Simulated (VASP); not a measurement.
# Sc3TlB (Pm-3m) in VASP: notebook

Sc3TlB is run at these levels: PBEsol; tasks: single point.

All numbers are computed with VASP 6.6.1; they aren't measurements. Logs are shortened: lines on timing, memory, paths and dates and some standing lists are left out, and cuts for length are marked.

## Step 1: The cell of the first run

Symmetry: Pm-3m, No. 221, cubic system. The conventional cell has a = 4.443 Å, b = 4.443 Å, c = 4.443 Å, α = 90.00°, β = 90.00°, γ = 90.00°. Sc (site symmetry 4/mmm) has 2 B at 2.22 Å within 2.9 Å. Tl (site symmetry m-3m) has 12 Sc at 3.14 Å and 8 B at 3.85 Å within 4.1 Å. Within 2.9 Å of B (site symmetry m-3m) lie 6 Sc at 2.22 Å.

## Step 2: Single point, PBEsol

Input file INCAR:

```
  PREC = Accurate
  ENCUT = 500
  EDIFF = 1E-6
  ISMEAR = 1
  SIGMA = 0.01
  LREAL = False
  LASPH = True
  NELM = 120
  ALGO = Normal
  ISIF = 2
  LWAVE = False
  LCHARG = False
  GGA = PS
  NBANDS = 32
  GGA_COMPAT = False
```

Input file KPOINTS:

```
regular mesh
0
Gamma
  5 5 5
```

Input file POSCAR:

```
Sc3TlB
1.0
    4.4433750277      0.0000000000      0.0000000000
    0.0000000000      4.4433750277      0.0000000000
    0.0000000000      0.0000000000      4.4433750277
Sc Tl B
3 1 1
Direct
    0.0000000000      0.5000000000      0.5000000000
    0.5000000000      0.0000000000      0.5000000000
    0.5000000000      0.5000000000      0.0000000000
    0.0000000000      0.0000000000      0.0000000000
    0.5000000000      0.5000000000      0.5000000000
```

Potentials or basis: VASP PAW PBE potentials, release 64 (Sc_sv, Tl_d, B).

On the command line:

```console
> cat potpaw_PBE.64/Sc_sv/POTCAR potpaw_PBE.64/Tl_d/POTCAR potpaw_PBE.64/B/POTCAR > POTCAR
> mpirun -np 1 vasp_std > vasp.out
```

OUTCAR:

```text
PREC = Accurate
   ENCUT = 500
   EDIFF = 1E-6
   ISMEAR = 1
   LREAL = False
   LASPH = True
   NELM = 120
   ISIF = 2
   GGA = PS

 ion  position               nearest neighbor table
   1  0.000  0.500  0.500-   5 2.22   5 2.22   4 3.14   2 3.14   3 3.14   4 3.14   2 3.14   4 3.14
                             4 3.14   2 3.14   3 3.14   3 3.14   3 3.14   2 3.14
   2  0.500  0.000  0.500-   5 2.22   5 2.22   4 3.14   1 3.14   3 3.14   4 3.14   1 3.14   3 3.14
                             3 3.14   3 3.14   1 3.14   4 3.14   4 3.14   1 3.14
   3  0.500  0.500  0.000-   5 2.22   5 2.22   4 3.14   1 3.14   1 3.14   2 3.14   2 3.14   2 3.14
                             4 3.14   2 3.14   1 3.14   4 3.14   1 3.14   4 3.14
   4  0.000  0.000  0.000-   1 3.14   2 3.14   3 3.14   1 3.14   2 3.14   1 3.14   3 3.14   1 3.14
                             2 3.14   3 3.14   2 3.14   3 3.14
   5  0.500  0.500  0.500-   1 2.22   2 2.22   3 2.22   3 2.22   2 2.22   1 2.22

  LATTYP: Found a simple cubic cell.
 ALAT       =     4.4433750277

  Lattice vectors:

 A1 = (   4.4433750277,   0.0000000000,   0.0000000000)
 A2 = (   0.0000000000,   4.4433750277,   0.0000000000)
 A3 = (   0.0000000000,   0.0000000000,   4.4433750277)

Analysis of symmetry for initial positions (statically):
=====================================================================
 Subroutine PRICEL returns:
 Original cell was already a primitive cell.

 Routine SETGRP: Setting up the symmetry group for a
 simple cubic supercell.

 Subroutine GETGRP returns: Found 48 space group operations
 (whereof 48 operations were pure point group operations)
 out of a pool of 48 trial point group operations.

The static configuration has the point symmetry O_h .

Analysis of symmetry for dynamics (positions and initial velocities):
=====================================================================
 Subroutine PRICEL returns:
 Original cell was already a primitive cell.

 Routine SETGRP: Setting up the symmetry group for a
 simple cubic supercell.

 Subroutine GETGRP returns: Found 48 space group operations
 (whereof 48 operations were pure point group operations)
 out of a pool of 48 trial point group operations.

The dynamic configuration has the point symmetry O_h .

 Subroutine INISYM returns: Found 48 space group operations
 (whereof 48 operations are pure point group operations),
 and found     1 'primitive' translations

----------------------------------------------------------------------------------------

                                     Primitive cell

  volume of cell :      87.7281

  direct lattice vectors                    reciprocal lattice vectors
     4.443375028  0.000000000  0.000000000     0.225054152  0.000000000  0.000000000
     0.000000000  4.443375028  0.000000000     0.000000000  0.225054152  0.000000000
     0.000000000  0.000000000  4.443375028     0.000000000  0.000000000  0.225054152

  length of vectors
     4.443375028  4.443375028  4.443375028     0.225054152  0.225054152  0.225054152

  position of ions in fractional coordinates (direct lattice)
     0.000000000  0.500000000  0.500000000
     0.500000000  0.000000000  0.500000000
     0.500000000  0.500000000  0.000000000
     0.000000000  0.000000000  0.000000000
     0.500000000  0.500000000  0.500000000

  ion indices of the primitive-cell ions
   primitive index   ion index
                 1           1
                 2           2
                 3           3
                 4           4
                 5           5

----------------------------------------------------------------------------------------

 KPOINTS: regular mesh

Automatic generation of k-mesh.
 Grid dimensions read from file:
 generate k-points for:    5    5    5

 Generating k-lattice:

  Cartesian coordinates                     Fractional coordinates (reciprocal lattice)
     0.045010830  0.000000000  0.000000000     0.200000000  0.000000000  0.000000000
     0.000000000  0.045010830  0.000000000     0.000000000  0.200000000  0.000000000
     0.000000000  0.000000000  0.045010830     0.000000000  0.000000000  0.200000000

  Length of vectors
     0.045010830  0.045010830  0.045010830

  Shift w.r.t. Gamma in fractional coordinates (k-lattice)
     0.000000000  0.000000000  0.000000000

 Subroutine IBZKPT returns following result:
 ===========================================

 Found     10 irreducible k-points:

 Following reciprocal coordinates:
            Coordinates               Weight
  0.000000  0.000000  0.000000      1.000000
  0.200000  0.000000  0.000000      6.000000
  0.400000  0.000000  0.000000      6.000000
  0.200000  0.200000  0.000000     12.000000
  0.400000  0.200000  0.000000     24.000000
  0.400000  0.400000  0.000000     12.000000
  0.200000  0.200000  0.200000      8.000000
  0.400000  0.200000  0.200000     24.000000
  0.400000  0.400000  0.200000     24.000000
  0.400000  0.400000  0.400000      8.000000
   k-points           NKPTS =     10   k-points in BZ     NKDIM =     10   number of bands    NBANDS=     32
   number of dos      NEDOS =    301   number of ions     NIONS =      5
   total plane-waves  NPLWV =  32768
   dimension x,y,z NGX =    32 NGY =   32 NGZ =   32
   dimension x,y,z NGXF=    64 NGYF=   64 NGZF=   64
   ions per type =               3   1   1
   NGX,Y,Z   is equivalent  to a cutoff of  11.97, 11.97, 11.97 a.u.
   NGXF,Y,Z  is equivalent  to a cutoff of  23.95, 23.95, 23.95 a.u.
 SYSTEM =  unknown system
   PREC   = accura    normal or accurate (medium, high low for compatibility)
   ISTART =      0    job   : 0-new  1-cont  2-samecut
   ICHARG =      2    charge: 1-file 2-atom 10-const
   ISPIN  =      1    spin polarized calculation?
   LNONCOLLINEAR =      F non collinear calculations
   LSORBIT =      F    spin-orbit coupling
   LASPH  =      T    aspherical Exc in radial PAW
   ENCUT  =  500.0 eV  36.75 Ry    6.06 a.u.   8.10  8.10  8.10*2*pi/ulx,y,z
   NELM   =    120;   NELMIN=  2; NELMDL= -5     # of ELM steps
   EDIFF  = 0.1E-05   stopping-criterion for ELM
   LREAL  =      F    real-space projection
   EDIFFG = 0.1E-04   stopping-criterion for IOM
   NSW    =      0    number of steps for IOM
   IBRION =     -1    ionic relax: 0-MD 1-quasi-New 2-CG
   NFREE  =      0    steps in history (QN), initial steepest desc. (CG)
   ISIF   =      2    stress and relaxation
   ISYM   =      2    0-nonsym 1-usesym 2-fastsym
   POTIM  = 0.5000    time-step for ionic-motion
   TEBEG  =    0.0;   TEEND  =   0.0 temperature during run
   PSTRESS=    0.0 pullay stress
   NELECT =      49.0000    total number of electrons
   NUPDOWN=      -1.0000    fix difference up-down
   EMIN   =  10.00;   EMAX   =-10.00  energy-range for DOS
   EFERMI =   0.00;   METHOD = LEGACY
   ISMEAR =     1;   SIGMA  =   0.01  broadening in eV -4-tet -1-fermi 0-gaus
   EFERMI_NEDOS =   21; number of points for ismear=-14 and -15
   IALGO  =     38    algorithm
   IMIX   =      4    mixing-type and parameters
     AMIX     =   0.40;   BMIX     =  1.00
     AMIX_MAG =   1.60;   BMIX_MAG =  1.00
  volume/ion in A,a.u.               =      17.55       118.40
  Fermi-wavevector in a.u.,A,eV,Ry     =   1.348219  2.547765 24.731247  1.817695
  Thomas-Fermi vector in A             =   2.475906
   LORBIT       =      0    0 simple, 1 ext, 2 COOP (PROOUT), +10 PAW based schemes
   GGA     = PS    functional components
   LHFCALC =     F    Hartree Fock is set to
   AEXX    =    0.0000 exact exchange contribution
   IVDW    =     0    specifies the selected vdW correction
   LEPSILON=     F    determine dielectric tensor
   LRPA    =     F    only Hartree local field effects (RPA)
 non-spin polarized calculation
 Methfessel and Paxton  Order N= 1 SIGMA  =   0.01
  energy-cutoff  :      500.00
  volume of cell :       87.73
 maximum number of plane-waves:      2257
   NGX = 17   NGY = 17   NGZ = 17

 number of electron      48.9999989 magnetization

 Free energy of the ion-electron system (eV)
  ---------------------------------------------------
  ext. energy  EPLUGINS =         0.00000000
  ---------------------------------------------------
  free energy    TOTEN  =       -30.94566139 eV

  energy without entropy =      -30.94553425  energy(sigma->0) =      -30.94561901

 E-fermi :   5.4841     XC(G=0): -11.2112

 val. band max:        5.4770261804   @ k =   0.2000   0.2000   0.0000
 cond. band min:       5.4885400885   @ k =   0.2000   0.0000   0.0000
 fundamental gap:      0.0115139081
 Fermi energy:         5.4841193568

 k-point     1 :       0.0000    0.0000    0.0000
  band No.  band energies     occupation
      1     -42.7208      2.00000
      2     -42.6143      2.00000
      3     -42.6143      2.00000
      4     -21.6760      2.00000
      5     -21.6760      2.00000
      6     -21.6760      2.00000
[... 24 lines left out ...]
     31       9.4487      0.00000
     32       9.4487      0.00000

 k-point     2 :       0.2000    0.0000    0.0000
  band No.  band energies     occupation
      1     -42.7118      2.00000
      2     -42.6233      2.00000
      3     -42.6142      2.00000
      4     -21.6533      2.00000
      5     -21.6533      2.00000
      6     -21.6433      2.00000
[... 24 lines left out ...]
     31       8.7075      0.00000
     32       9.5208      0.00000
[... 243 lines left out ...]
     31       8.4346      0.00000
     32       9.2085      0.00000

 k-point    10 :       0.4000    0.4000    0.4000
  band No.  band energies     occupation
      1     -42.6562      2.00000
      2     -42.6460      2.00000
      3     -42.6460      2.00000
      4     -21.7582      2.00000
      5     -21.6605      2.00000
      6     -21.6583      2.00000
[... 24 lines left out ...]
     31       8.0038      0.00000
     32       9.2870      0.00000

------------------------ aborting loop because EDIFF is reached ----------------------------------------

  FORCE on cell =-STRESS in cart. coord.  units (eV):
  Direction    XX          YY          ZZ          XY          YZ          ZX
  --------------------------------------------------------------------------------------
  -------------------------------------------------------------------------------------
  Total        6.9320499      6.9320499      6.9320499     -0.0000000     -0.0000000      0.0000000
  in kB      126.5998975    126.5998975    126.5998975     -0.0000000     -0.0000000      0.0000000
  external PRESSURE =     126.5998975 kB  Pullay stress =       0.0000000 kB

 VOLUME and BASIS-vectors are now :
 -----------------------------------------------------------------------------
  energy-cutoff  :      500.00
  volume of cell :       87.73
      direct lattice vectors                 reciprocal lattice vectors
     4.443375028  0.000000000  0.000000000     0.225054152  0.000000000  0.000000000
     0.000000000  4.443375028  0.000000000     0.000000000  0.225054152  0.000000000
     0.000000000  0.000000000  4.443375028     0.000000000  0.000000000  0.225054152

 POSITION                                       TOTAL-FORCE (eV/Angst)
 -----------------------------------------------------------------------------------
      0.00000      2.22169      2.22169         0.000000      0.000000      0.000000
      2.22169      0.00000      2.22169         0.000000      0.000000      0.000000
      2.22169      2.22169      0.00000         0.000000      0.000000      0.000000
      0.00000      0.00000      0.00000         0.000000      0.000000      0.000000
      2.22169      2.22169      2.22169         0.000000      0.000000      0.000000
 -----------------------------------------------------------------------------------
    total drift:                                0.000000     -0.000000     -0.000000

  FREE ENERGIE OF THE ION-ELECTRON SYSTEM (eV)
  ---------------------------------------------------
  free  energy   TOTEN  =       -30.9456613929 eV

  energy  without entropy=      -30.9455342546  energy(sigma->0) =      -30.94561901
```

It took 17 s on 1 thread of Intel Xeon 8481C, shared host; peak memory 0.18 GiB.

What came out:

| Item | Value |
| --- | --- |
| Free energy | -30.9457 eV |
| Pressure | 12.7 GPa |
| Band gap on the k mesh | zero (an odd number of electrons rules out a gap without spin polarisation) |

Caveat: the cell stands under pressure; the PAW data sets were made with another functional, which shifts forces and pressure a little; spin-orbit coupling is left out, which moves the levels of the heavy elements.

## Step 3: Single point, PBEsol

This run uses another cell than the first one, of 19.21 Å³/atom.

Input file INCAR:

```
SYSTEM = Sc3TlB
ALGO = Normal
EDIFF = 1E-6
ENCUT = 500
GGA = PS
GGA_COMPAT = .FALSE.
ISIF = 2
ISMEAR = 1
LASPH = .TRUE.
LCHARG = .FALSE.
LREAL = .FALSE.
LWAVE = .FALSE.
NBANDS = 32
NELM = 120
PREC = Accurate
SIGMA = 0.01
```

Input file KPOINTS:

```
k-points
0
G
  5 5 5
  0 0 0
```

POSCAR, as its differences from that of step 2:

```diff
@@ -2,5 +2,5 @@
 1.0
-    4.4433750277      0.0000000000      0.0000000000
-    0.0000000000      4.4433750277      0.0000000000
-    0.0000000000      0.0000000000      4.4433750277
+    4.5794805053      0.0000000000      0.0000000000
+    0.0000000000      4.5794805053      0.0000000000
+    0.0000000000      0.0000000000      4.5794805053
 Sc Tl B
```

Potentials or basis: VASP PAW PBE potentials, release 64 (Sc_sv, Tl_d, B).

On the command line:

```console
> cat potpaw_PBE.64/Sc_sv/POTCAR potpaw_PBE.64/Tl_d/POTCAR potpaw_PBE.64/B/POTCAR > POTCAR
> mpirun -np 1 vasp_std > vasp.out
```

OUTCAR:

```text
SYSTEM = Sc3TlB
   EDIFF = 1E-6
   ENCUT = 500
   GGA = PS
   ISIF = 2
   ISMEAR = 1
   LASPH = .TRUE.
   LREAL = .FALSE.
   NELM = 120
   PREC = Accurate

 ion  position               nearest neighbor table
   1  0.000  0.500  0.500-   5 2.29   5 2.29   4 3.24   2 3.24   3 3.24   4 3.24   2 3.24   4 3.24
                             4 3.24   2 3.24   3 3.24   3 3.24   3 3.24   2 3.24
   2  0.500  0.000  0.500-   5 2.29   5 2.29   4 3.24   1 3.24   3 3.24   4 3.24   1 3.24   3 3.24
                             3 3.24   3 3.24   1 3.24   4 3.24   4 3.24   1 3.24
[... 543 lines left out ...]
  -------------------------------------------------------------------------------------
  Total        1.9307817      1.9307817      1.9307817      0.0000000      0.0000000     -0.0000000
  in kB       32.2103256     32.2103256     32.2103256      0.0000000      0.0000000     -0.0000000
  external PRESSURE =      32.2103256 kB  Pullay stress =       0.0000000 kB

 VOLUME and BASIS-vectors are now :
 -----------------------------------------------------------------------------
  energy-cutoff  :      500.00
  volume of cell :       96.04
      direct lattice vectors                 reciprocal lattice vectors
     4.579480505  0.000000000  0.000000000     0.218365380  0.000000000  0.000000000
     0.000000000  4.579480505  0.000000000     0.000000000  0.218365380  0.000000000
     0.000000000  0.000000000  4.579480505     0.000000000  0.000000000  0.218365380

 POSITION                                       TOTAL-FORCE (eV/Angst)
 -----------------------------------------------------------------------------------
      0.00000      2.28974      2.28974         0.000000      0.000000      0.000000
      2.28974      0.00000      2.28974         0.000000      0.000000      0.000000
      2.28974      2.28974      0.00000         0.000000      0.000000      0.000000
      0.00000      0.00000      0.00000         0.000000      0.000000      0.000000
      2.28974      2.28974      2.28974         0.000000      0.000000      0.000000
 -----------------------------------------------------------------------------------
    total drift:                                0.000000      0.000000      0.000000

  FREE ENERGIE OF THE ION-ELECTRON SYSTEM (eV)
  ---------------------------------------------------
  free  energy   TOTEN  =       -31.3528903707 eV

  energy  without entropy=      -31.3528397517  energy(sigma->0) =      -31.35287350
```

Run time: 25 s. Hardware: 1 thread of Intel Xeon 8481C, shared host; peak memory 0.22 GiB.

What came out:

```yaml
Free_energy: -31.3529 eV
Pressure: 3.2 GPa
Band_gap_on_the_k_mesh: zero (an odd number of electrons rules out a gap without spin polarisation)
```

Caveat: the cell stands under pressure; the PAW data sets were made with another functional, which shifts forces and pressure a little; spin-orbit coupling is left out, which moves the levels of the heavy elements.

The gap in the log of VASP goes by the Fermi energy; the results here count the filled bands.